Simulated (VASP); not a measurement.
# Gap of BaZnAsF, level by level, part 2 of 2

Wanted: bands and gap of BaZnAsF from one functional after another. LASPH is on for some levels and off for others; the table marks which. The start is a computed cell from the Materials Project.

VASP 6.6.1, plane waves and PAW; the level of theory is named at each step.

So far, least gap on mesh and path (eV): step 2 (bands, level LDA, k 3×3×2) 0.0423; step 3 (bands, level PBEsol, k 3×3×2) 0.122; step 4 (bands, level r2SCAN, k 3×3×2) 0.538; step 6 (bands, level SCAN, k 3×3×2) 0.457; step 7 (bands, level LAK, k 3×3×2) 0.764.

### Step 9. Bands with HSE06, k 3×3×2

This step: HSE06; plane waves and PAW (Ba_sv, Zn, As, F) (VASP 6.6.1).

HSE06 mixes in a quarter of exact exchange at short range, at far higher cost; in semiconductors this cures much of the gap error, while metals seldom gain.

INCAR

```
SYSTEM = BaZnAsF
PREC = Accurate
ENCUT = 520
EDIFF = 1E-06
NELM = 100
ISMEAR = 0
SIGMA = 0.02
LREAL = .FALSE.
ALGO = Normal
LHFCALC = .TRUE.
AEXX = 0.25
GGA = PE
HFSCREEN = 0.2
LASPH = .TRUE.
NBANDS = 42
PRECFOCK = Fast
LORBIT = 11
LWAVE = .FALSE.
LCHARG = .FALSE.
KPAR = 2
```

POSCAR

```
BaZnAsF
1.0
    4.2992330000      0.0000000000      0.0000000000
    0.0000000000      4.2992330000      0.0000000000
    0.0000000000      0.0000000000      9.6216940000
Ba Zn As F
2 2 2 2
Direct
    0.0000000000      0.5000000000      0.8354870000
    0.5000000000      0.0000000000      0.1645130000
    0.5000000000      0.5000000000      0.5000000000
    0.0000000000      0.0000000000      0.5000000000
    0.0000000000      0.5000000000      0.3433890000
    0.5000000000      0.0000000000      0.6566110000
    0.5000000000      0.5000000000      0.0000000000
    0.0000000000      0.0000000000      0.0000000000
```

KPOINTS

```
Automatic mesh
0
Gamma
3 3 2
0 0 0
```

KPOINTS_OPT

```
Line mode
6
Line-mode
Reciprocal
  0.00000000   0.00000000   0.00000000 GAMMA
  0.00000000   0.50000000   0.00000000 X

  0.00000000   0.50000000   0.00000000 X
  0.50000000   0.50000000   0.00000000 M

  0.50000000   0.50000000   0.00000000 M
  0.00000000   0.00000000   0.00000000 GAMMA

  0.00000000   0.00000000   0.00000000 GAMMA
  0.00000000   0.00000000   0.50000000 Z

  0.00000000   0.00000000   0.50000000 Z
  0.00000000   0.50000000   0.50000000 R

  0.00000000   0.50000000   0.50000000 R
  0.50000000   0.50000000   0.50000000 A

  0.50000000   0.50000000   0.50000000 A
  0.00000000   0.00000000   0.50000000 Z

  0.00000000   0.50000000   0.00000000 X
  0.00000000   0.50000000   0.50000000 R

  0.50000000   0.50000000   0.00000000 M
  0.50000000   0.50000000   0.50000000 A
```

The projector-augmented-wave data sets are Ba_sv, Zn, As and F (PBE family, release 64).

The run starts from files that an earlier step left in the folder.

Launch:

```sh
$ mpirun -np 8 vasp_std
```

The job ended after 11 min (8 MPI ranks of Intel Xeon 6975P-C (Granite Rapids), shared host; peak memory 3 GiB).

The k-mesh is coarse for exact exchange; levels may shift by about 0.1 eV on a finer one.

The electronic bands at the labelled points (eV, zero at the valence-band top; v1 is the highest filled band, c1 the lowest empty one):

```
          point     v4     v3     v2     v1    c1    c2    c3    c4
              Γ  -2.16  -0.60   0.00   0.00  1.03  2.15  2.62  3.12
0.40 of the way  -1.91  -1.10  -0.55  -0.14  1.87  3.08  3.35  3.82
              X  -1.12  -1.12  -0.91  -0.91  2.56  2.56  3.61  3.61
0.60 of the way  -2.50  -2.50  -1.77  -1.77  3.10  3.10  3.75  3.75
              M  -2.51  -2.51  -2.50  -2.50  2.94  2.94  3.67  3.67
0.60 of the way  -2.87  -1.21  -1.05  -0.67  3.29  3.66  3.71  4.05
              Γ  -2.16  -0.60   0.00   0.00  1.03  2.15  2.62  3.12
0.60 of the way  -2.16  -0.78  -0.01  -0.01  1.09  2.22  2.75  3.03
              Z  -2.16  -0.87  -0.01  -0.01  1.13  2.28  2.60  3.24
0.40 of the way  -1.90  -0.95  -0.60  -0.15  1.94  3.03  3.38  4.10
              R  -1.08  -1.08  -0.90  -0.90  2.64  2.64  3.60  3.60
0.40 of the way  -1.99  -1.99  -1.45  -1.45  3.36  3.36  3.91  3.91
              A  -2.52  -2.52  -2.48  -2.48  3.15  3.15  3.72  3.72
0.40 of the way  -3.07  -1.89  -1.60  -1.19  3.46  3.58  3.90  4.05
              Z  -2.16  -0.87  -0.01  -0.01  1.13  2.28  2.60  3.24
      jump to X  -1.12  -1.12  -0.91  -0.91  2.56  2.56  3.61  3.61
0.60 of the way  -1.10  -1.10  -0.91  -0.91  2.61  2.61  3.61  3.61
              R  -1.08  -1.08  -0.90  -0.90  2.64  2.64  3.60  3.60
      jump to M  -2.51  -2.51  -2.50  -2.50  2.94  2.94  3.67  3.67
0.40 of the way  -2.51  -2.51  -2.50  -2.50  3.00  3.00  3.69  3.69
              A  -2.52  -2.52  -2.48  -2.48  3.15  3.15  3.72  3.72
```

Of the projections kept (Ba, Zn, As, F), the largest for each band there; the rest of the weight can lie on other orbitals:

```
point       v4       v3       v2       v1       c1       c2       c3       c4
    Γ  As 0.61  As 0.69  As 0.78  As 0.78  Zn 0.83  Ba 0.39  As 0.57  Ba 0.49
    X  As 0.72  As 0.72  As 0.70  As 0.70  Zn 0.47  Zn 0.47  Ba 0.64  Ba 0.64
    M  As 0.64  As 0.64  As 0.62  As 0.62  Ba 0.44  Ba 0.44  Zn 0.42  Zn 0.42
    Γ  As 0.61  As 0.69  As 0.78  As 0.78  Zn 0.83  Ba 0.39  As 0.57  Ba 0.49
    Z  As 0.60  As 0.73  As 0.78  As 0.78  Zn 0.87  Zn 0.42  Ba 0.71  As 0.55
    R  As 0.72  As 0.72  As 0.70  As 0.70  Zn 0.51  Zn 0.51  Ba 0.67  Ba 0.67
```

The gap is 1.03 eV, direct at Γ. Against LDA that is +0.99 eV; this run took 20 times the core time, on fewer points of the path.

### Step 10. Bands with PBEsol + SOC

This step: PBEsol, spin-orbit coupling; plane waves and PAW (Ba_sv, Zn, As, F) (VASP 6.6.1).

Spin-orbit coupling needs spinors and the noncollinear program, where each band holds one electron.

INCAR

```
SYSTEM = BaZnAsF
PREC = Accurate
ENCUT = 520
EDIFF = 1E-06
NELM = 100
ISMEAR = 0
SIGMA = 0.02
LREAL = .FALSE.
ALGO = Normal
GGA = PS
LNONCOLLINEAR = .TRUE.
MAGMOM = 0 0 0 0 0 0 0 0 0 0 0 0 0 0 0 0 0 0 0 0 0 0 0 0
NBANDS = 84
GGA_COMPAT = .FALSE.
LASPH = .TRUE.
LSORBIT = .TRUE.
LORBIT = 11
LWAVE = .FALSE.
LCHARG = .FALSE.
KPAR = 4
NCORE = 2
```

POSCAR is that of step 9.

KPOINTS

```
Automatic mesh
0
Gamma
4 4 2
0 0 0
```

KPOINTS_OPT, as its differences from that of step 9:

```diff
@@ -1,3 +1,3 @@
 Line mode
-6
+12
 Line-mode
```

Launch:

```sh
$ mpirun -np 8 vasp_ncl
```

It took 3.9 min on 8 MPI ranks; peak memory 4.1 GiB.

LASPH is switched on together with spin-orbit coupling, so the change from the scalar run holds both. At this level the cell is under a tension of 3.2 GPa, so at these settings it is away from equilibrium.

Electronic bands along the path, in eV, zero at the valence-band top; v1 is the highest filled band, c1 the lowest empty one:

```
          point     v4     v3     v2     v1    c1    c2    c3    c4
              Γ  -0.18  -0.18   0.00   0.00  0.06  0.06  1.32  1.32
0.45 of the way  -0.69  -0.69  -0.26  -0.26  1.03  1.03  2.09  2.09
              X  -0.94  -0.94  -0.94  -0.94  1.57  1.57  1.57  1.57
0.55 of the way  -1.68  -1.68  -1.67  -1.67  2.15  2.15  2.20  2.20
              M  -2.42  -2.42  -2.42  -2.42  2.06  2.06  2.06  2.06
0.55 of the way  -1.24  -1.24  -0.87  -0.87  2.38  2.38  2.59  2.59
              Γ  -0.18  -0.18   0.00   0.00  0.06  0.06  1.32  1.32
0.55 of the way  -0.19  -0.19   0.00   0.00  0.11  0.11  1.35  1.35
              Z  -0.20  -0.20  -0.01  -0.01  0.15  0.15  1.42  1.42
0.45 of the way  -0.70  -0.70  -0.28  -0.28  1.07  1.07  2.04  2.04
              R  -0.92  -0.92  -0.92  -0.92  1.64  1.64  1.64  1.64
0.45 of the way  -1.58  -1.58  -1.58  -1.58  2.39  2.39  2.42  2.42
              A  -2.41  -2.41  -2.41  -2.41  2.26  2.26  2.26  2.26
0.55 of the way  -1.16  -1.16  -0.83  -0.83  2.45  2.45  2.77  2.77
              Z  -0.20  -0.20  -0.01  -0.01  0.15  0.15  1.42  1.42
      jump to X  -0.94  -0.94  -0.94  -0.94  1.57  1.57  1.57  1.57
0.55 of the way  -0.93  -0.93  -0.93  -0.93  1.61  1.61  1.61  1.61
              R  -0.92  -0.92  -0.92  -0.92  1.64  1.64  1.64  1.64
      jump to M  -2.42  -2.42  -2.42  -2.42  2.06  2.06  2.06  2.06
0.45 of the way  -2.42  -2.42  -2.42  -2.42  2.13  2.13  2.13  2.13
              A  -2.41  -2.41  -2.41  -2.41  2.26  2.26  2.26  2.26
```

Of the projections kept (Ba, Zn, As, F), the largest for each band there; the rest of the weight can lie on other orbitals:

```
point       v4       v3       v2       v1       c1       c2       c3       c4
    Γ  As 0.75  As 0.75  As 0.74  As 0.74  Zn 0.85  Zn 0.85  Zn 0.41  Zn 0.41
    X  As 0.68  As 0.68  As 0.68  As 0.68  Zn 0.46  Zn 0.46  Zn 0.46  Zn 0.46
    M  As 0.59  As 0.59  As 0.59  As 0.59  Ba 0.44  Ba 0.44  Ba 0.44  Ba 0.44
    Γ  As 0.75  As 0.75  As 0.74  As 0.74  Zn 0.85  Zn 0.85  Zn 0.41  Zn 0.41
    Z  As 0.76  As 0.76  As 0.75  As 0.75  Zn 0.88  Zn 0.88  Zn 0.43  Zn 0.43
    R  As 0.68  As 0.68  As 0.68  As 0.68  Zn 0.50  Zn 0.50  Zn 0.50  Zn 0.50
```

The gap is 0.06 eV, direct at Γ. Against PBEsol that is -0.06 eV, on another mesh; this run took 6.7 times the core time.

### Step 11. Bands with TB-mBJ + SOC

This step: TB-mBJ, spin-orbit coupling; plane waves and PAW (Ba_sv, Zn, As, F) (VASP 6.6.1).

INCAR, as its differences from that of step 10:

```diff
@@ -4,3 +4,3 @@
 EDIFF = 1E-06
-NELM = 100
+NELM = 150
 ISMEAR = 0
@@ -9,3 +9,4 @@
 ALGO = Normal
-GGA = PS
+METAGGA = MBJ
+LASPH = .TRUE.
 LNONCOLLINEAR = .TRUE.
@@ -14,3 +15,2 @@
 GGA_COMPAT = .FALSE.
-LASPH = .TRUE.
 LSORBIT = .TRUE.
```

POSCAR is that of step 10.

KPOINTS is that of step 10.

KPOINTS_OPT is that of step 10.

Launch:

```sh
$ mpirun -np 8 vasp_ncl
```

Run time: 17 min. Hardware: 8 MPI ranks; peak memory 4.9 GiB.

The electronic loop ended without reaching EDIFF, so its numbers are not used.

### Step 12. The ladder as a table

This step: ladder of functionals on one cell; plane waves and PAW (VASP 6.6.1).

Derived from the runs above.

A gap of 0 means none; cost is the wall time of each run, as given at its step, times its ranks, without the set-up around it; LASPH differs between rows, which moves results and costs too. Results by level, by row:

```
       level  gap (eV)  least direct gap (eV)  pressure (GPa)  cost (core minutes)  LASPH
         LDA     0.042                  0.042           -5.27                 4.53    off
      PBEsol     0.122                  0.122           -3.12                 4.67    off
      r2SCAN     0.538                  0.538           -1.65                 12.1     on
        SCAN     0.457                  0.457           -2.21                   12     on
         LAK     0.764                  0.764             0.3                 12.4     on
       HSE06     1.028                  1.028               -                 89.1     on
PBEsol + SOC      0.06                   0.06           -3.22                 31.1     on
```

### Step 13. Summary of results

- gap, LDA: 0.0423 eV
- gap, PBEsol: 0.122 eV
- gap, r2SCAN: 0.538 eV
- gap, SCAN: 0.457 eV
- gap, LAK: 0.764 eV
- gap, HSE06: 1.03 eV
- gap, PBEsol + SOC: 0.0596 eV

**Reading.** For BaZnAsF, without spin-orbit coupling, the functional decides between a gap of 0.0423 eV (LDA) and 1.03 eV (HSE06), while across these levels the cost spans a factor of 20. HSE06 moves the gap by +0.91 eV from PBEsol, at about 19 times the core time, though on fewer points of the path. Spin-orbit coupling changes the PBEsol gap by -0.06 eV (the two runs use different meshes). All levels use one geometry, and one mesh but for spin-orbit runs, kept coarse to afford the hybrids, so no gap here is fully converged. Costs come from a shared host, and the hybrids use PRECFOCK = Fast. Not obtained: TB-mBJ, because the run did not converge. Not obtained: TB-mBJ + SOC, because the run did not converge. These are single-particle gaps of a static lattice, without excitons or temperature. LASPH is on for some levels and off for others, so differences between them are not the functional's alone. The spin-orbit shifts include the switch to LASPH.

[Lines on the potential files, build, host, timing and source positions are cut from VASP's logs without a mark.]

[Logs are printed without paths, hosts, clocks, repeated set-up lines and the standing remarks that a program may print on its own settings, such as how far it seeks lower states.]

[Hosts, paths, dates, database ids (printed as entryN), source tags and the programs' standing remarks are cut or masked in the printed files.]

[A measured line is paired with the nearest computed mode of its activity, which favours agreement.]

[In band tables of VASP the shares of atoms and orbitals are scaled to a sum of 1 inside the atoms' spheres.]
